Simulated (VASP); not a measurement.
CoO:

```
Co O
1.0
     0.00000    2.13150    2.13150
     2.13150    0.00000    2.13150
     2.13150    2.13150    0.00000
Co O
1 1
Direct
  0.00000 0.00000 0.00000
  0.50000 0.50000 0.50000
```

| Property | Result |
| --- | --- |
| Program | VASP 6.6.1 |
| Task | relaxation of cell and atoms |
| Functional | PBE |
| Potentials or basis | VASP PAW PBE potentials, release 64 (Co, O) |
| Cutoff | 520 eV |
| k mesh | 12 × 12 × 12 |
| Occupations | gaussian, width 0.02 eV |
| Spin | no spin polarisation |

At the start: pressure -20.0 GPa; volume 9.68 Å³/atom.

Q: How do energy, volume and symmetry change on relaxing?

A: Over 6 steps the energy falls by 74.1 meV/atom and the volume is 8.61 Å³/atom (-11.0 %); space group Fm-3m (No. 225, to 0.05 Å).

Step by step:
```csv
step,energy change (eV),largest force (eV/Å),pressure (GPa),volume (Å³)
1,0.0000,0.0000,-19.95,19.37
2,-0.0979,0.0000,16.34,16.18
3,-0.1483,0.0000,-0.14,17.24
4,-0.1482,0.0000,0.41,17.20
5,-0.1483,0.0000,-0.28,17.25
6,-0.1483,0.0000,0.01,17.23
```

Final structure:
```yaml
crystal:
  lattice:
    - [0.00000, 2.04994, 2.04994]
    - [2.04994, 0.00000, 2.04994]
    - [2.04994, 2.04994, 0.00000]
  atoms:
    - { symbol: Co, position: [0.00000, 0.00000, 0.00000] }
    - { symbol: O, position: [0.50000, 0.50000, 0.50000] }
```

Caveat: the volume moved by -11 % from the deposited cell, more than functionals usually miss; an odd number of electrons without spin polarisation forces a metal; a magnetic or distorted state may lie lower; the run has no spin polarisation.

Timing: the PBE cell relaxation behind this (2 atoms in its input) took 37 s of wall time on one MPI rank of Intel Xeon Platinum 8488C (Sapphire Rapids). Command: `mpirun -np 1 vasp_std > vasp.out`. The host was shared with other jobs, which can slow a run.
